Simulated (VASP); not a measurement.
# LaOs2 (Fd-3m) in VASP: single point with r2SCAN

Aim: the single point of LaOs2 with r2SCAN.

Program: VASP 6.6.1. These are calculated values, not measurements. Logs are shortened: lines on timing, memory, paths and dates and some standing lists are left out, and cuts for length are marked.

### Step 1. The structure

Symmetry: Fd-3m, No. 227, cubic system. The conventional cell has a = 7.817 Å, b = 7.817 Å, c = 7.817 Å, α = 90.00°, β = 90.00°, γ = 90.00°. La (site symmetry -43m) is surrounded by 12 Os at 3.24 Å and 4 La at 3.38 Å. Os (site symmetry -3m) has 6 Os at 2.76 Å as nearest neighbours.

### Step 2. Single point, r2SCAN

The input, POSCAR:

```
LaOs2
1.0
    0.0000000000      3.9083240000      3.9083240000
    3.9083240000      0.0000000000      3.9083240000
    3.9083240000      3.9083240000      0.0000000000
La Os
2 4
Direct
    0.0000000000      0.0000000000      0.0000000000
    0.2500000000      0.2500000000      0.2500000000
    0.6250000000      0.6250000000      0.6250000000
    0.1250000000      0.6250000000      0.6250000000
    0.6250000000      0.6250000000      0.1250000000
    0.6250000000      0.1250000000      0.6250000000
```

The input, INCAR.step1:

```
SYSTEM = LaOs2
PREC = Accurate
ENCUT = 520
ISMEAR = 1
SIGMA = 0.0102
LREAL = .FALSE.
LASPH = .TRUE.
NELM = 60
NBANDS = 36
GGA = PE
ALGO = Normal
EDIFF = 1E-4
LWAVE = .TRUE.
LCHARG = .FALSE.
```

The input, INCAR.step2:

```
SYSTEM = LaOs2
PREC = Accurate
ENCUT = 520
EDIFF = 1E-6
ISMEAR = 1
SIGMA = 0.0102
LREAL = .FALSE.
LASPH = .TRUE.
NELM = 60
ALGO = Normal
ISIF = 2
LWAVE = .FALSE.
LCHARG = .TRUE.
METAGGA = R2SCAN
LMIXTAU = .TRUE.
LELF = .TRUE.
LVHAR = .TRUE.
NBANDS = 36
ISTART = 1
```

The input, KPOINTS:

```
regular mesh
0
G
  6 6 6
  0 0 0
```

Potentials or basis: VASP PAW PBE potentials, release 64 (La, Os).

Started as:

```bash
cat potpaw_PBE.64/La/POTCAR potpaw_PBE.64/Os/POTCAR > POTCAR
cp INCAR.step1 INCAR
mpirun -np 1 vasp_std > vasp.out
cp INCAR.step2 INCAR
mpirun -np 1 vasp_std > vasp.out
```

OUTCAR:

```text
SYSTEM = LaOs2
   PREC = Accurate
   ENCUT = 520
   EDIFF = 1E-6
   ISMEAR = 1
   LREAL = .FALSE.
   LASPH = .TRUE.
   NELM = 60
   ISIF = 2
   METAGGA = R2SCAN
   ISTART = 1

 ion  position               nearest neighbor table
   1  0.000  0.000  0.000-   3 3.24   5 3.24   6 3.24   3 3.24   4 3.24   5 3.24   3 3.24   4 3.24
                             6 3.24   4 3.24   5 3.24   6 3.24   2 3.38   2 3.38   2 3.38   2 3.38
   2  0.250  0.250  0.250-   4 3.24   5 3.24   6 3.24   3 3.24   4 3.24   6 3.24   3 3.24   4 3.24
                             5 3.24   3 3.24   5 3.24   6 3.24   1 3.38   1 3.38   1 3.38   1 3.38
   3  0.625  0.625  0.625-   4 2.76   5 2.76   6 2.76   5 2.76   6 2.76   4 2.76   1 3.24   2 3.24
                             1 3.24   2 3.24   1 3.24   2 3.24
   4  0.125  0.625  0.625-   3 2.76   5 2.76   6 2.76   3 2.76   5 2.76   6 2.76   2 3.24   1 3.24
                             1 3.24   2 3.24   2 3.24   1 3.24
   5  0.625  0.625  0.125-   3 2.76   3 2.76   4 2.76   6 2.76   6 2.76   4 2.76   1 3.24   2 3.24
                             1 3.24   2 3.24   1 3.24   2 3.24
   6  0.625  0.125  0.625-   3 2.76   5 2.76   3 2.76   4 2.76   5 2.76   4 2.76   2 3.24   1 3.24
                             2 3.24   2 3.24   1 3.24   1 3.24

  LATTYP: Found a face centered cubic cell.
 ALAT       =     7.8166480000

  Lattice vectors:

 A1 = (   0.0000000000,   3.9083240000,   3.9083240000)
 A2 = (   3.9083240000,   0.0000000000,   3.9083240000)
 A3 = (   3.9083240000,   3.9083240000,   0.0000000000)

Analysis of symmetry for initial positions (statically):
=====================================================================
 Subroutine PRICEL returns:
 Original cell was already a primitive cell.

 Routine SETGRP: Setting up the symmetry group for a
 face centered cubic supercell.

 Subroutine GETGRP returns: Found 48 space group operations
 (whereof 24 operations were pure point group operations)
 out of a pool of 48 trial point group operations.

The static configuration has the point symmetry T_d .
 The point group associated with its full space group is O_h .

Analysis of symmetry for dynamics (positions and initial velocities):
=====================================================================
 Subroutine PRICEL returns:
 Original cell was already a primitive cell.

 Routine SETGRP: Setting up the symmetry group for a
 face centered cubic supercell.

 Subroutine GETGRP returns: Found 48 space group operations
 (whereof 24 operations were pure point group operations)
 out of a pool of 48 trial point group operations.

The dynamic configuration has the point symmetry T_d .
 The point group associated with its full space group is O_h .

 Subroutine INISYM returns: Found 48 space group operations
 (whereof 24 operations are pure point group operations),
 and found     1 'primitive' translations

----------------------------------------------------------------------------------------

                                     Primitive cell

  volume of cell :     119.3993

  direct lattice vectors                    reciprocal lattice vectors
     0.000000000  3.908324000  3.908324000    -0.127932075  0.127932075  0.127932075
     3.908324000  0.000000000  3.908324000     0.127932075 -0.127932075  0.127932075
     3.908324000  3.908324000  0.000000000     0.127932075  0.127932075 -0.127932075

  length of vectors
     5.527204807  5.527204807  5.527204807     0.221584854  0.221584854  0.221584854

  position of ions in fractional coordinates (direct lattice)
     0.000000000  0.000000000  0.000000000
     0.250000000  0.250000000  0.250000000
     0.625000000  0.625000000  0.625000000
     0.125000000  0.625000000  0.625000000
     0.625000000  0.625000000  0.125000000
     0.625000000  0.125000000  0.625000000

  ion indices of the primitive-cell ions
   primitive index   ion index
                 1           1
                 2           2
                 3           3
                 4           4
                 5           5
                 6           6

----------------------------------------------------------------------------------------

 KPOINTS: regular mesh

Automatic generation of k-mesh.
 Grid dimensions read from file:
 generate k-points for:    6    6    6

 Generating k-lattice:

  Cartesian coordinates                     Fractional coordinates (reciprocal lattice)
    -0.021322013  0.021322013  0.021322013     0.166666667  0.000000000  0.000000000
     0.021322013 -0.021322013  0.021322013     0.000000000  0.166666667  0.000000000
     0.021322013  0.021322013 -0.021322013     0.000000000  0.000000000  0.166666667

  Length of vectors
     0.036930809  0.036930809  0.036930809

  Shift w.r.t. Gamma in fractional coordinates (k-lattice)
     0.000000000  0.000000000  0.000000000

 Subroutine IBZKPT returns following result:
 ===========================================

 Found     16 irreducible k-points:

 Following reciprocal coordinates:
            Coordinates               Weight
  0.000000  0.000000  0.000000      1.000000
  0.166667  0.000000  0.000000      8.000000
  0.333333  0.000000  0.000000      8.000000
  0.500000  0.000000  0.000000      4.000000
  0.166667  0.166667  0.000000      6.000000
  0.333333  0.166667  0.000000     24.000000
[... 8 lines left out ...]
 -0.333333  0.333333  0.166667     24.000000
 -0.333333  0.500000  0.166667     12.000000
   k-points           NKPTS =     16   k-points in BZ     NKDIM =     16   number of bands    NBANDS=     36
   number of dos      NEDOS =    301   number of ions     NIONS =      6
   total plane-waves  NPLWV =  74088
   dimension x,y,z NGX =    42 NGY =   42 NGZ =   42
   dimension x,y,z NGXF=    84 NGYF=   84 NGZF=   84
   ions per type =               2   4
   NGX,Y,Z   is equivalent  to a cutoff of  12.63, 12.63, 12.63 a.u.
   NGXF,Y,Z  is equivalent  to a cutoff of  25.27, 25.27, 25.27 a.u.
 SYSTEM =  LaOs2
   PREC   = accura    normal or accurate (medium, high low for compatibility)
   ISTART =      1    job   : 0-new  1-cont  2-samecut
   ICHARG =      0    charge: 1-file 2-atom 10-const
   ISPIN  =      1    spin polarized calculation?
   LNONCOLLINEAR =      F non collinear calculations
   LSORBIT =      F    spin-orbit coupling
   LASPH  =      T    aspherical Exc in radial PAW
   ENCUT  =  520.0 eV  38.22 Ry    6.18 a.u.  10.28 10.28 10.28*2*pi/ulx,y,z
   NELM   =     60;   NELMIN=  2; NELMDL=  0     # of ELM steps
   EDIFF  = 0.1E-05   stopping-criterion for ELM
   LREAL  =      F    real-space projection
   EDIFFG = 0.1E-04   stopping-criterion for IOM
   NSW    =      0    number of steps for IOM
   IBRION =     -1    ionic relax: 0-MD 1-quasi-New 2-CG
   NFREE  =      0    steps in history (QN), initial steepest desc. (CG)
   ISIF   =      2    stress and relaxation
   ISYM   =      2    0-nonsym 1-usesym 2-fastsym
   POTIM  = 0.5000    time-step for ionic-motion
   TEBEG  =    0.0;   TEEND  =   0.0 temperature during run
   PSTRESS=    0.0 pullay stress
   NELECT =      54.0000    total number of electrons
   NUPDOWN=      -1.0000    fix difference up-down
   EMIN   =  10.00;   EMAX   =-10.00  energy-range for DOS
   EFERMI =   0.00;   METHOD = LEGACY
   ISMEAR =     1;   SIGMA  =   0.01  broadening in eV -4-tet -1-fermi 0-gaus
   EFERMI_NEDOS =   21; number of points for ismear=-14 and -15
   IALGO  =     38    algorithm
   IMIX   =      4    mixing-type and parameters
     AMIX     =   0.40;   BMIX     =  1.00
     AMIX_MAG =   1.60;   BMIX_MAG =  1.00
  volume/ion in A,a.u.               =      19.90       134.29
  Fermi-wavevector in a.u.,A,eV,Ry     =   1.256625  2.374676 21.485030  1.579105
  Thomas-Fermi vector in A             =   2.390323
   LORBIT       =      0    0 simple, 1 ext, 2 COOP (PROOUT), +10 PAW based schemes
   METAGGA = R2SCAN    functional components
   LHFCALC =     F    Hartree Fock is set to
   AEXX    =    0.0000 exact exchange contribution
   IVDW    =     0    specifies the selected vdW correction
   LEPSILON=     F    determine dielectric tensor
   LRPA    =     F    only Hartree local field effects (RPA)
 non-spin polarized calculation
 Methfessel and Paxton  Order N= 1 SIGMA  =   0.01
  energy-cutoff  :      520.00
  volume of cell :      119.40
 maximum number of plane-waves:      3250
 NGX is ok and might be reduce to    42
   NGX = 21   NGY = 21   NGZ = 21

 number of electron      53.9999995 magnetization

 Free energy of the ion-electron system (eV)
  ---------------------------------------------------
  ext. energy  EPLUGINS =         0.00000000
  ---------------------------------------------------
  free energy    TOTEN  =      -271.79070319 eV

  energy without entropy =     -271.79046156  energy(sigma->0) =     -271.79062265

 E-fermi :   8.6486     XC(G=0): -13.0732

 val. band max:        8.6460728848   @ k =   0.3333   0.0000   0.0000
 cond. band min:       8.6511548704   @ k =   0.1667   0.1667   0.0000
 fundamental gap:      0.0050819856
 Fermi energy:         8.6485910664

 k-point     1 :       0.0000    0.0000    0.0000
  band No.  band energies     occupation
      1     -24.3892      2.00000
      2     -23.9619      2.00000
      3      -8.1509      2.00000
      4      -8.1509      2.00000
      5      -8.1509      2.00000
      6      -7.2666      2.00000
[... 28 lines left out ...]
     35      11.8081      0.00000
     36      11.8613      0.00000

 k-point     2 :       0.1667    0.0000    0.0000
  band No.  band energies     occupation
      1     -24.3674      2.00000
      2     -23.9839      2.00000
      3      -8.1672      2.00000
      4      -8.1672      2.00000
      5      -8.1401      2.00000
      6      -7.3040      2.00000
[... 28 lines left out ...]
     35      11.8424      0.00000
     36      11.8901      0.00000
[... 505 lines left out ...]
     35      11.6282      0.00000
     36      11.7411      0.00000

 k-point    16 :      -0.3333    0.5000    0.1667
  band No.  band energies     occupation
      1     -24.1759      2.00000
      2     -24.1759      2.00000
      3      -8.3667      2.00000
      4      -8.3667      2.00000
      5      -7.7133      2.00000
      6      -7.7133      2.00000
[... 28 lines left out ...]
     35      11.7682      0.00000
     36      11.7683      0.00000

------------------------ aborting loop because EDIFF is reached ----------------------------------------

  FORCE on cell =-STRESS in cart. coord.  units (eV):
  Direction    XX          YY          ZZ          XY          YZ          ZX
  --------------------------------------------------------------------------------------
  -------------------------------------------------------------------------------------
  Total       -4.9229538     -4.9229538     -4.9229538      0.0000000      0.0000000     -0.0000000
  in kB      -66.0594067    -66.0594067    -66.0594067      0.0000000      0.0000000     -0.0000000
  external PRESSURE =     -66.0594067 kB  Pullay stress =       0.0000000 kB

 VOLUME and BASIS-vectors are now :
 -----------------------------------------------------------------------------
  energy-cutoff  :      520.00
  volume of cell :      119.40
      direct lattice vectors                 reciprocal lattice vectors
     0.000000000  3.908324000  3.908324000    -0.127932075  0.127932075  0.127932075
     3.908324000  0.000000000  3.908324000     0.127932075 -0.127932075  0.127932075
     3.908324000  3.908324000  0.000000000     0.127932075  0.127932075 -0.127932075

 POSITION                                       TOTAL-FORCE (eV/Angst)
 -----------------------------------------------------------------------------------
      0.00000      0.00000      0.00000        -0.000000     -0.000000     -0.000000
      1.95416      1.95416      1.95416         0.000000      0.000000      0.000000
      4.88540      4.88540      4.88540         0.000000      0.000000      0.000000
      4.88540      2.93124      2.93124         0.000000      0.000000      0.000000
      2.93124      2.93124      4.88540         0.000000      0.000000      0.000000
      2.93124      4.88540      2.93124         0.000000      0.000000      0.000000
 -----------------------------------------------------------------------------------
    total drift:                                0.000000      0.000000      0.000000

  FREE ENERGIE OF THE ION-ELECTRON SYSTEM (eV)
  ---------------------------------------------------
  free  energy   TOTEN  =      -271.7907031920 eV

  energy  without entropy=     -271.7904615617  energy(sigma->0) =     -271.79062265
```

Run time: 12 min. Hardware: 1 thread of Intel Xeon Platinum 8259CL at 2.50GHz (Skylake/Cascade Lake), shared host; peak memory 0.31 GiB.

Results:

| Quantity | Value |
| --- | --- |
| Free energy | -271.7907 eV |
| Pressure | -6.6 GPa |
| Band gap on the k mesh | none (metal or under the smearing width) |

Caveat: the PAW data sets were made with another functional, which shifts forces and pressure a little. The run has no spin-orbit coupling, so splittings on La, Os are missing.
